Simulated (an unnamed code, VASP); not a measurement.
# TaP in two plane-wave programs, part 2 of 3

Aim: how closely do two programs agree when they are given the same cell, functional and k mesh?

VASP 6.6.1 and the unnamed code.

So far: Starting point; the unnamed code: zone-centre phonons, PBEsol.

## Step 3: VASP: zone-centre phonons, PBEsol

Level of this step: PBEsol; plane waves and PAW (Ta_pv, P) (VASP).

The same cell, functional, mesh and smearing now go to VASP, with its own data sets and cutoff.

Lines of VASP's logs that name or quote its potential files are left out.

INCAR

```
SYSTEM = TaP
PREC = Accurate
ENCUT = 450
EDIFF = 1E-08
NELM = 100
ISMEAR = 0
SIGMA = 0.05
LREAL = .FALSE.
ALGO = Normal
GGA = PS
NBANDS = 22
LASPH = .TRUE.
LORBIT = 11
LWAVE = .FALSE.
LCHARG = .FALSE.
KPAR = 8
IBRION = 8
ISIF = 2
```

POSCAR

```
TaP
1.0
   -1.6555521585      1.6555521585      5.6414966145
    1.6555521585     -1.6555521585      5.6414966145
    1.6555521585      1.6555521585     -5.6414966145
Ta P
2 2
Direct
    0.7493740882      0.7493740882      0.0000000000
    0.4993740882      0.9993740882      0.5000000000
    0.1666279018      0.1666279018      0.0000000000
    0.9166279018      0.4166279018      0.5000000000
```

KPOINTS

```
Automatic mesh
0
Gamma
14 14 14
0 0 0
```

Potentials, in the order of the species: Ta_pv and P (PBE family, release 64).

Command:

```bash
$ mpirun -np 8 vasp_std
```

What it wrote:

```text
[banner, memory and clock lines left out]
running    8 mpi-ranks, on    1 nodes
 distrk:  each k-point on    1 cores,    8 groups
 distr:  one band on    1 cores,    1 groups

 POSCAR found type information on POSCAR TaP
 POSCAR found :  2 types and       4 ions
|                                                                             |
|           W    W    AA    RRRRR   N    N  II  N    N   GGGG   !!!           |
|           W    W   A  A   R    R  NN   N  II  NN   N  G    G  !!!           |
|           W    W  A    A  R    R  N N  N  II  N N  N  G       !!!           |
|           W WW W  AAAAAA  RRRRR   N  N N  II  N  N N  G  GGG   !            |
|           WW  WW  A    A  R   R   N   NN  II  N   NN  G    G                |
|           W    W  A    A  R    R  N    N  II  N    N   GGGG   !!!           |
|                                                                             |
|     For optimal performance we recommend to set                             |
|       NCORE = 2 up to number-of-cores-per-socket                            |
|     NCORE specifies how many cores store one orbital (NPAR=cpu/NCORE).      |
|     This setting can greatly improve the performance of VASP for DFT.       |
|     The default, NCORE=1 might be grossly inefficient on modern             |
|     multi-core architectures or massively parallel machines. Do your        |
|     Unfortunately you need to use the default for GW and RPA                |
|     calculations (for HF NCORE is supported but not extensively tested      |
|     yet).                                                                   |
|                                                                             |

|                                                                             |
|               ----> ADVICE to this user running VASP <----                  |
|                                                                             |
|     You enforced a specific xc type in the INCAR file but a different       |
|     [... a line on the potential file left out ...]
|     I HOPE YOU KNOW WHAT YOU ARE DOING!                                     |
|                                                                             |

 LDA part: xc-table for (Slater+PW92), standard interpolation
 POSCAR, INCAR and KPOINTS ok, starting setup
 FFT: planning ... GRIDC
 FFT: planning ... GRID_SOFT
 FFT: planning ... GRID
 WAVECAR not read
 entering main loop
       N       E                     dE             d eps       ncg     rms          rms(c)
DAV:   1     0.218430071536E+03    0.21843E+03   -0.15680E+04 10752   0.128E+03
DAV:   2    -0.331745026192E+02   -0.25160E+03   -0.24174E+03 12418   0.357E+02
DAV:   3    -0.425772519369E+02   -0.94027E+01   -0.91723E+01 14030   0.624E+01
DAV:   4    -0.427303300056E+02   -0.15308E+00   -0.15258E+00 13186   0.798E+00
DAV:   5    -0.427338265709E+02   -0.34966E-02   -0.34940E-02 13920   0.106E+00    0.265E+01
DAV:   6    -0.408544573388E+02    0.18794E+01   -0.56369E+00 13270   0.149E+01    0.120E+01
DAV:   7    -0.407365647573E+02    0.11789E+00   -0.57146E-01 14972   0.488E+00    0.338E+00
DAV:   8    -0.407165623975E+02    0.20002E-01   -0.50075E-02 13124   0.111E+00    0.270E-01
DAV:   9    -0.407162123237E+02    0.35007E-03   -0.38119E-03 13506   0.328E-01    0.131E-01
DAV:  10    -0.407161790895E+02    0.33234E-04   -0.37652E-04 12948   0.167E-01    0.216E-02
DAV:  11    -0.407161740365E+02    0.50531E-05   -0.18412E-05 13574   0.329E-02    0.175E-02
DAV:  12    -0.407161718180E+02    0.22184E-05   -0.56472E-06 12994   0.186E-02    0.371E-03
DAV:  13    -0.407161718167E+02    0.12924E-08   -0.26311E-07 13534   0.379E-03    0.918E-04
DAV:  14    -0.407161717889E+02    0.27865E-07   -0.65837E-09  8974   0.667E-04    0.688E-04
DAV:  15    -0.407161718123E+02   -0.23445E-07   -0.51342E-09  9190   0.597E-04    0.854E-05
DAV:  16    -0.407161718122E+02    0.13915E-09   -0.14297E-09  8152   0.234E-04
   1 F= -.40716172E+02 E0= -.40715932E+02  d E =-.479863E-03
 Linear response reoptimize wavefunctions to high precision
DAV:   1    -0.407161718129E+02   -0.73078E-09   -0.30492E-10  8554   0.112E-04
DAV:   2    -0.407161718128E+02    0.54570E-10   -0.80192E-11  7630   0.478E-05
 Linear response DOF=           6
 Linear response progress:
  Degree of freedom:   1/  6
       N       E                     dE             d eps       ncg     rms          rms(c)
RMM:   1    -0.148962584544E+00   -0.14896E+00    0.12027E+01 32903   0.242E+01
RMM:   2    -0.180593912518E+00   -0.31631E-01   -0.39857E-02 51240   0.144E+00    0.120E-01
RMM:   3    -0.180451224465E+00    0.14269E-03   -0.49802E-03 60940   0.284E-01    0.666E-02
RMM:   4    -0.179990778810E+00    0.46045E-03   -0.43823E-04 65727   0.110E-01    0.189E-02
RMM:   5    -0.179878742627E+00    0.11204E-03   -0.49020E-05 68492   0.245E-02    0.899E-03
RMM:   6    -0.179801012908E+00    0.77730E-04   -0.11823E-05 64838   0.944E-03    0.756E-04
RMM:   7    -0.179800062926E+00    0.94998E-06   -0.39149E-06 68652   0.315E-03    0.418E-04
RMM:   8    -0.179800565817E+00   -0.50289E-06   -0.32708E-06 65772   0.139E-03    0.155E-04
RMM:   9    -0.179800758544E+00   -0.19273E-06   -0.15124E-06 70376   0.721E-04    0.772E-05
RMM:  10    -0.179801133346E+00   -0.37480E-06   -0.17699E-06 69030   0.400E-04    0.287E-05
[...]
Linear response progress:
  Degree of freedom:   3/  6
       N       E                     dE             d eps       ncg     rms          rms(c)
RMM:   1    -0.173133692335E+00   -0.17313E+00    0.13094E+01 19001   0.249E+01
RMM:   2    -0.207041368871E+00   -0.33908E-01   -0.47304E-02 29517   0.155E+00    0.147E-01
RMM:   3    -0.206631894235E+00    0.40947E-03   -0.63406E-03 35228   0.324E-01    0.844E-02
RMM:   4    -0.206307354778E+00    0.32454E-03   -0.70322E-04 38341   0.123E-01    0.506E-02
RMM:   5    -0.206025721678E+00    0.28163E-03   -0.19194E-04 37744   0.575E-02    0.219E-02
RMM:   6    -0.205964102830E+00    0.61619E-04   -0.31015E-05 38672   0.227E-02    0.132E-02
RMM:   7    -0.205880510162E+00    0.83593E-04   -0.16588E-05 40053   0.124E-02    0.257E-03
RMM:   8    -0.205877359434E+00    0.31507E-05   -0.12046E-05 35695   0.609E-03    0.864E-04
RMM:   9    -0.205873315320E+00    0.40441E-05   -0.51812E-06 38533   0.228E-03    0.289E-04
RMM:  10    -0.205872791006E+00    0.52431E-06   -0.34699E-06 40073   0.986E-04    0.151E-04
RMM:  11    -0.205873015775E+00   -0.22477E-06   -0.18936E-06 41421   0.451E-04    0.422E-05
RMM:  12    -0.205873142996E+00   -0.12722E-06   -0.14704E-06 38022   0.296E-04    0.271E-05
RMM:  13    -0.205873174210E+00   -0.31214E-07   -0.65673E-07 38549   0.167E-04    0.104E-05
RMM:  14    -0.205873239455E+00   -0.65245E-07   -0.55141E-07 41350   0.110E-04    0.404E-06
RMM:  15    -0.205873211970E+00    0.27485E-07   -0.18734E-07 38063   0.755E-05    0.340E-06
RMM:  16    -0.205873228751E+00   -0.16781E-07   -0.19070E-07 39116   0.545E-05    0.285E-06
RMM:  17    -0.205873195098E+00    0.33652E-07   -0.74722E-08 38237   0.453E-05    0.666E-06
RMM:  18    -0.205873247415E+00   -0.52316E-07   -0.68227E-08 36806   0.420E-05    0.136E-06
RMM:  19    -0.205873239808E+00    0.76065E-08   -0.63547E-09 39910   0.309E-05    0.204E-06
 first order change of Fermi-energy  -0.93505E-01
 force on displaced ion       1 direction 3 :   0.000  -0.000 -18.706
 Linear response progress:
  Degree of freedom:   4/  6
       N       E                     dE             d eps       ncg     rms          rms(c)
RMM:   1    -0.476740666667E-01   -0.47674E-01    0.31654E-02 74321   0.135E+00
RMM:   2    -0.463801311646E-01    0.12939E-02   -0.24383E-03 54999   0.256E-01    0.111E-01
RMM:   3    -0.465687943703E-01   -0.18866E-03   -0.39023E-04 55730   0.970E-02    0.595E-02
RMM:   4    -0.468745657141E-01   -0.30577E-03   -0.18069E-04 57640   0.596E-02    0.168E-02
RMM:   5    -0.468654418875E-01    0.91238E-05   -0.17372E-05 58631   0.216E-02    0.456E-03
RMM:   6    -0.468721230799E-01   -0.66812E-05   -0.16964E-06 58394   0.576E-03    0.310E-03
RMM:   7    -0.468696347873E-01    0.24883E-05   -0.19897E-07 59604   0.215E-03    0.433E-04
RMM:   8    -0.468717287789E-01   -0.20940E-05   -0.40980E-08 61431   0.754E-04    0.227E-04
RMM:   9    -0.468720690977E-01   -0.34032E-06    0.28469E-08 62412   0.267E-04    0.456E-05
RMM:  10    -0.468720925830E-01   -0.23485E-07    0.27516E-08 61897   0.800E-05    0.255E-05
RMM:  11    -0.468719753668E-01    0.11722E-06    0.75161E-09 62277   0.357E-05    0.982E-06
RMM:  12    -0.468719586466E-01    0.16720E-07   -0.19364E-08 64748   0.179E-05    0.281E-06
RMM:  13    -0.468719702607E-01   -0.11614E-07   -0.12802E-08 54884   0.104E-05    0.295E-06
RMM:  14    -0.468719676521E-01    0.26086E-08   -0.52419E-09 47347   0.863E-06    0.381E-07
 first order change of Fermi-energy  -0.63444E-03
 force on displaced ion       3 direction 1 : -11.157   0.000  -0.000
 Linear response progress:
  Degree of freedom:   5/  6
       N       E                     dE             d eps       ncg     rms          rms(c)
RMM:   1    -0.499336516534E-01   -0.49934E-01    0.38111E-02 73734   0.148E+00
RMM:   2    -0.490781480014E-01    0.85550E-03   -0.31414E-03 54709   0.299E-01    0.167E-01
RMM:   3    -0.492804841714E-01   -0.20234E-03   -0.85486E-04 55643   0.140E-01    0.827E-02
RMM:   4    -0.497800600838E-01   -0.49958E-03   -0.40749E-04 59748   0.881E-02    0.239E-02
RMM:   5    -0.497582014877E-01    0.21859E-04   -0.36195E-05 59085   0.316E-02    0.606E-03
RMM:   6    -0.497869441856E-01   -0.28743E-04   -0.47833E-06 57605   0.102E-02    0.415E-03
RMM:   7    -0.497830186820E-01    0.39255E-05   -0.28748E-07 61026   0.363E-03    0.789E-04
RMM:   8    -0.497824084344E-01    0.61025E-06   -0.95924E-08 58891   0.102E-03    0.444E-04
RMM:   9    -0.497838845227E-01   -0.14761E-05    0.92882E-09 61857   0.403E-04    0.699E-05
RMM:  10    -0.497835933892E-01    0.29113E-06    0.21402E-08 63788   0.108E-04    0.451E-05
RMM:  11    -0.497833871906E-01    0.20620E-06   -0.15874E-08 61331   0.444E-05    0.770E-06
RMM:  12    -0.497834118707E-01   -0.24680E-07   -0.19356E-08 62438   0.187E-05    0.457E-06
RMM:  13    -0.497834494869E-01   -0.37616E-07   -0.21179E-09 63188   0.128E-05    0.694E-06
RMM:  14    -0.497834352721E-01    0.14215E-07    0.44578E-09 59771   0.927E-06    0.605E-07
RMM:  15    -0.497834320963E-01    0.31758E-08   -0.40455E-09 43388   0.755E-06    0.604E-07
 first order change of Fermi-energy  -0.82900E-03
 force on displaced ion       3 direction 2 :   0.000 -14.713   0.000
 Linear response progress:
  Degree of freedom:   6/  6
       N       E                     dE             d eps       ncg     rms          rms(c)
RMM:   1    -0.632191987796E-01   -0.63219E-01    0.56891E-02 44718   0.147E+00
RMM:   2    -0.607868048352E-01    0.24324E-02   -0.34227E-03 31345   0.324E-01    0.246E-01
RMM:   3    -0.607671458918E-01    0.19659E-04   -0.13796E-03 33566   0.176E-01    0.178E-01
RMM:   4    -0.607541145066E-01    0.13031E-04   -0.22178E-04 32319   0.749E-02    0.108E-01
RMM:   5    -0.609251248159E-01   -0.17101E-03   -0.54080E-05 33873   0.372E-02    0.817E-03
RMM:   6    -0.609054322406E-01    0.19693E-04   -0.64644E-06 32596   0.113E-02    0.465E-03
RMM:   7    -0.608926902060E-01    0.12742E-04   -0.71058E-07 35720   0.437E-03    0.151E-03
RMM:   8    -0.608948379441E-01   -0.21477E-05   -0.52528E-08 34145   0.132E-03    0.664E-04
RMM:   9    -0.608945657463E-01    0.27220E-06    0.11336E-07 36249   0.448E-04    0.119E-04
RMM:  10    -0.608947942397E-01   -0.22849E-06    0.16259E-08 35043   0.150E-04    0.512E-05
RMM:  11    -0.608947991754E-01   -0.49358E-08    0.48560E-08 36925   0.557E-05    0.105E-05
 first order change of Fermi-energy   0.93689E-01
 force on displaced ion       3 direction 3 :   0.000   0.000 -16.317
 Linear response finished
```

[end of part 2 of 3]

[Lines on the potential files, build, host, timing and source positions are cut from VASP's logs without a mark.]

[Logs are printed without paths, hosts, clocks, repeated set-up lines and the standing remarks that a program may print on its own settings, such as how far it seeks lower states.]

[Hosts, paths, dates, database ids (printed as entryN), source tags and the programs' standing remarks are cut or masked in the printed files.]
